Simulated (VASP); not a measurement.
# LaAs (Fm-3m) in VASP: further runs, part 2 of 2

VASP 6.6.1. The steps go on from the part before.

### 3 Single point, PBEsol (16.00 Å³/atom)

This run uses another cell than the first one, of 16.00 Å³/atom.

File INCAR:

```
PREC     = Accurate       # precision mode
ENCUT    = 520            # plane-wave cutoff, eV
EDIFF    = 1E-7           # SCF threshold, eV
ISMEAR   = -1             # smearing method
SIGMA    = 0.05           # smearing width, eV
LREAL    = F              # projectors in reciprocal space
LASPH    = T              # aspherical terms in the spheres
NELM     = 80             # most SCF steps
ALGO     = Normal         # electronic algorithm
ISIF     = 2              # what is computed and relaxed
LWAVE    = F              # write WAVECAR
LCHARG   = F              # write CHGCAR
GGA      = PS             # functional
NBANDS   = 15             # bands
```

File KPOINTS:

```
regular mesh
0
Gamma
  10 10 10
```

File POSCAR:

```
LaAs
1.0
    0.0000000000      2.5198225677      2.5198225677
    2.5198225677      0.0000000000      2.5198225677
    2.5198225677      2.5198225677      0.0000000000
La As
1 1
Direct
    0.5000000000      0.5000000000      0.5000000000
    0.0000000000      0.0000000000      0.0000000000
```

Potentials or basis: VASP PAW PBE potentials, release 64 (La, As).

Run with:

```sh
$ cat potpaw_PBE.64/La/POTCAR potpaw_PBE.64/As/POTCAR > POTCAR
$ mpirun -np 1 vasp_std > vasp.out
```

Wall time 28 s (1 thread of Intel Xeon Platinum 8259CL at 2.50GHz (Skylake/Cascade Lake), shared host); peak memory 0.19 GiB.

Results (log left out):

```
Free energy            : -7.4382 eV
Pressure               : 119.9 GPa
Band gap on the k mesh : zero (bands 8 and 9 overlap by 1.54 eV)
```

Levels at points of the mesh, in eV from the Fermi level:
| k point | band 5 | band 6 | band 7 | band 8 | band 9 | band 10 | band 11 | band 12 |
| --- | --- | --- | --- | --- | --- | --- | --- | --- |
| (0.00, 0.00, 0.00) | -11.27 | -0.47 | -0.47 | -0.47 | 0.37 | 0.37 | 0.37 | 2.50 |
| (0.50, 0.00, 0.00) | -6.56 | -5.45 | -4.13 | -4.13 | 2.78 | 3.45 | 3.45 | 4.57 |
| (0.50, 0.50, 0.00) | -12.22 | -2.99 | 0.53 | 0.53 | 1.39 | 3.88 | 4.08 | 4.32 |

Caveat: the cell stands under pressure; the PAW data sets were made with another functional, which shifts forces and pressure a little; spin-orbit coupling is left out, which moves the levels of the heavy elements.

### 4 Single point, PBEsol (16.00 Å³/atom)

This run uses another cell than the first one, of 16.00 Å³/atom.

File INCAR:

```
SYSTEM = LaAs
ALGO     = Normal         ! electronic algorithm
EDIFF    = 1E-6           ! SCF threshold, eV
ENCUT    = 520            ! plane-wave cutoff, eV
GGA      = PS             ! functional
ISIF     = 2              ! what is computed and relaxed
ISMEAR   = -1             ! smearing method
LASPH    = .TRUE.         ! aspherical terms in the spheres
LCHARG   = .TRUE.         ! write CHGCAR
LELF     = .TRUE.         ! ELF
LREAL    = .FALSE.        ! projectors in reciprocal space
LVHAR    = .TRUE.       
LWAVE    = .FALSE.        ! write WAVECAR
NBANDS   = 15             ! bands
NELM     = 60             ! most SCF steps
PREC     = Accurate       ! precision mode
SIGMA    = 0.05           ! smearing width, eV
```

File KPOINTS:

```
k-points
0
G
  10 10 10
  0 0 0
```

POSCAR is that of step 3.

Run with:

```sh
$ cat potpaw_PBE.64/La/POTCAR potpaw_PBE.64/As/POTCAR > POTCAR
$ mpirun -np 1 vasp_std > vasp.out
```

Run time: 36 s. Hardware: 1 thread of Intel Xeon Platinum 8259CL at 2.50GHz (Skylake/Cascade Lake), shared host; peak memory 0.19 GiB.

Results (log left out):

```
Free energy            : -7.4382 eV
Pressure               : 119.9 GPa
Band gap on the k mesh : zero (bands 8 and 9 overlap by 1.54 eV)
```

Levels at points of the mesh, in eV from the Fermi level:
```csv
k point,band 4,band 5,band 6,band 7,band 8,band 9,band 10,band 11,band 12,band 13
"(0.00, 0.00, 0.00)",-14.62,-11.27,-0.47,-0.47,-0.47,0.37,0.37,0.37,2.50,2.53
"(0.50, 0.00, 0.00)",-14.73,-6.56,-5.45,-4.13,-4.13,2.78,3.45,3.45,4.57,4.57
"(0.50, 0.50, 0.00)",-15.80,-12.22,-2.99,0.53,0.53,1.39,3.88,4.08,4.32,4.32
```

Caveat: the cell stands under pressure; the PAW data sets were made with another functional, which shifts forces and pressure a little; spin-orbit coupling is left out, which moves the levels of the heavy elements.

### 5 Single point, PBEsol (24.73 Å³/atom)

This run uses another cell than the first one, of 24.73 Å³/atom.

File INCAR:

```
SYSTEM = LaAs
PREC = Accurate
ENCUT = 520
EDIFF = 1E-6
ISMEAR = -1
SIGMA = 0.05
LREAL = .FALSE.
LASPH = .TRUE.
NELM = 60
ALGO = Normal
ISIF = 2
LWAVE = .FALSE.
LCHARG = .FALSE.
GGA = PS
NBANDS = 15
```

File KPOINTS:

```
Automatic mesh
0
G
  10 10 10
  0 0 0
```

File POSCAR:

```
LaAs
1.0
    0.0000000000      2.9133234635      2.9133234635
    2.9133234635      0.0000000000      2.9133234635
    2.9133234635      2.9133234635      0.0000000000
La As
1 1
Direct
    0.5000000000      0.5000000000      0.5000000000
    0.0000000000      0.0000000000      0.0000000000
```

Potentials or basis: VASP PAW PBE potentials, release 64 (La, As).

Run with:

```sh
$ cat potpaw_PBE.64/La/POTCAR potpaw_PBE.64/As/POTCAR > POTCAR
$ mpirun -np 1 vasp_std > vasp.out
```

OUTCAR:

```text
SYSTEM = LaAs
   PREC = Accurate
   ENCUT = 520
   EDIFF = 1E-6
   ISMEAR = -1
   LREAL = .FALSE.
   LASPH = .TRUE.
   NELM = 60
   ISIF = 2
   GGA = PS

 ion  position               nearest neighbor table
   1  0.500  0.500  0.500-   2 2.91   2 2.91   2 2.91   2 2.91   2 2.91   2 2.91
   2  0.000  0.000  0.000-   1 2.91   1 2.91   1 2.91   1 2.91   1 2.91   1 2.91

  LATTYP: Found a face centered cubic cell.
 ALAT       =     5.8266469270

  Lattice vectors:

[... 608 lines left out ...]
      9       7.7094      0.00255
     10      10.6481      0.00000
     11      10.7085      0.00000
     12      10.7768      0.00000
     13      10.8002      0.00000
     14      10.9951      0.00000
     15      11.2186      0.00000

 [... further k-points ...]
[... 5 lines left out ...]
  --------------------------------------------------------------------------------------
  -------------------------------------------------------------------------------------
  Total        4.1786517      4.1786517      4.1786517     -0.0000000      0.0000000     -0.0000000
  in kB      135.3787942    135.3787942    135.3787942     -0.0000000      0.0000000     -0.0000000
  external PRESSURE =     135.3787942 kB  Pullay stress =       0.0000000 kB

 VOLUME and BASIS-vectors are now :
 -----------------------------------------------------------------------------
  energy-cutoff  :      520.00
  volume of cell :       49.45
      direct lattice vectors                 reciprocal lattice vectors
     0.000000000  2.913323463  2.913323463    -0.171625295  0.171625295  0.171625295
     2.913323463  0.000000000  2.913323463     0.171625295 -0.171625295  0.171625295
     2.913323463  2.913323463  0.000000000     0.171625295  0.171625295 -0.171625295

 POSITION                                       TOTAL-FORCE (eV/Angst)
 -----------------------------------------------------------------------------------
      2.91332      2.91332      2.91332         0.000000      0.000000      0.000000
      0.00000      0.00000      0.00000         0.000000      0.000000      0.000000
 -----------------------------------------------------------------------------------
    total drift:                                0.000000     -0.000000      0.000000

  FREE ENERGIE OF THE ION-ELECTRON SYSTEM (eV)
  ---------------------------------------------------
  free  energy   TOTEN  =       -13.2490418991 eV

  energy  without entropy=      -13.2464209885  energy(sigma->0) =      -13.24773144
```

stdout:

```text
POSCAR found type information on POSCAR LaAs
 POSCAR found :  2 types and       2 ions
 scaLAPACK will be used
 -----------------------------------------------------------------------------
|                                                                             |
|                                                                             |
|     You enforced a specific xc type in the INCAR file but a different       |
|     I HOPE YOU KNOW WHAT YOU ARE DOING!                                     |
|                                                                             |
 -----------------------------------------------------------------------------

 LDA part: xc-table for (Slater+PW92), standard interpolation
 POSCAR, INCAR and KPOINTS ok, starting setup
 FFT: planning ... GRIDC
 FFT: planning ... GRID_SOFT
 FFT: planning ... GRID
 WAVECAR not read
 entering main loop
```

Wall time 36 s (1 thread of Intel Xeon Platinum 8259CL at 2.50GHz (Skylake/Cascade Lake), shared host); peak memory 0.21 GiB.

Results:

* Free energy: -13.2490 eV
* Pressure: 13.5 GPa
* Band gap on the k mesh: zero (bands 8 and 9 overlap by 0.24 eV)

Levels at points of the mesh, in eV from the Fermi level:
| k point | band 4 | band 5 | band 6 | band 7 | band 8 | band 9 | band 10 | band 11 | band 12 | band 13 |
| --- | --- | --- | --- | --- | --- | --- | --- | --- | --- | --- |
| (0.00, 0.00, 0.00) | -15.01 | -10.23 | 0.17 | 0.17 | 0.17 | 1.58 | 1.58 | 1.58 | 2.75 | 2.75 |
| (0.50, 0.00, 0.00) | -15.06 | -8.19 | -3.61 | -2.07 | -2.07 | 2.69 | 3.16 | 3.16 | 3.57 | 3.57 |
| (0.50, 0.50, 0.00) | -15.31 | -9.92 | -0.76 | -0.59 | 0.03 | 0.03 | 3.34 | 3.38 | 3.49 | 3.49 |

Caveat: the cell stands under pressure; the PAW data sets were made with another functional, which shifts forces and pressure a little; spin-orbit coupling is left out, which moves the levels of the heavy elements.

### 6 Summary

```tsv
cell	gap on the mesh (eV)	pressure (GPa)
a = 3.205 Å, angles 60.0°, 2 atoms	none	321.8
a = 3.564 Å, angles 60.0°, 2 atoms	none	119.9
a = 4.120 Å, angles 60.0°, 2 atoms	none	13.5
```

Alike in all rows: task single point; level PBEsol; potentials or basis VASP PAW PBE potentials, release 64 (La, As); no spin polarisation; k mesh 10 × 10 × 10; cutoff (eV) 520; smearing fermi-dirac 0.05 eV.

Caveats: the cell stands under pressure; the PAW data sets were made with another functional, which shifts forces and pressure a little; spin-orbit coupling is left out, which moves the levels of the heavy elements.

Absolute energies hang on the potentials; compare differences alone.
